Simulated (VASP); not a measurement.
# TiMo under changes of volume

One of the cells (16.309 Å³/atom); the others are scaled copies at fixed shape and fractional positions:

```
Mo Ti
1.0
     1.60413   -2.37606    0.00000
     1.60413    2.37606    0.00000
     0.00000    0.00000    4.27887
Mo Ti
1 1
Direct
  0.00000 0.00000 0.00000
  0.50000 0.50000 0.50000
```

The cell comes from a database or a generator and needn't be the stable form of this composition.

- Program: VASP 6.6.1
- Functional: PBE
- Potentials or basis: VASP PAW PBE potentials, release 64 (Mo_sv, Ti_sv)
- Cutoff: 520 eV
- k mesh: 10 × 10 × 6
- Occupations: fermi-dirac, width 0.05 eV
- Spin: no spin polarisation

```csv
volume (Å³/atom),energy over the lowest point (meV/atom),pressure (GPa)
15.030,29.96,11.9
15.350,10.77,7.5
15.669,0.00,3.4
16.309,?,?
16.629,10.70,-6.5
16.948,26.49,-9.3
```

Question: What does the run at 16.309 Å³/atom give?

Answer: Energy over the lowest point 0.63 meV/atom; pressure -3.5 GPa.

Worked out: A Birch-Murnaghan fit of order 3 (a polynomial in V^(-2/3)) to the other rows has its minimum at 15.97 Å³/atom with B0 = V·E''(V) = 174 GPa and B' = 3.7 at fixed shape and positions, which overstates the stiffness. It gives 0.60 meV/atom at 16.309 Å³/atom, against the run's 0.63, and -dE/dV = -3.5 GPa, against -3.5.

Energies are extrapolated to zero smearing.

Cost: 5 timed runs behind this (PBE equation of state; inputs of 2 atoms) needed 37 to 52 s of wall time each (median 50 s), on one MPI rank of Intel Xeon Platinum 8488C (Sapphire Rapids). Launch command: `mpirun -np 1 vasp_std > vasp.out`. The hosts were shared with other jobs, which can slow a run.
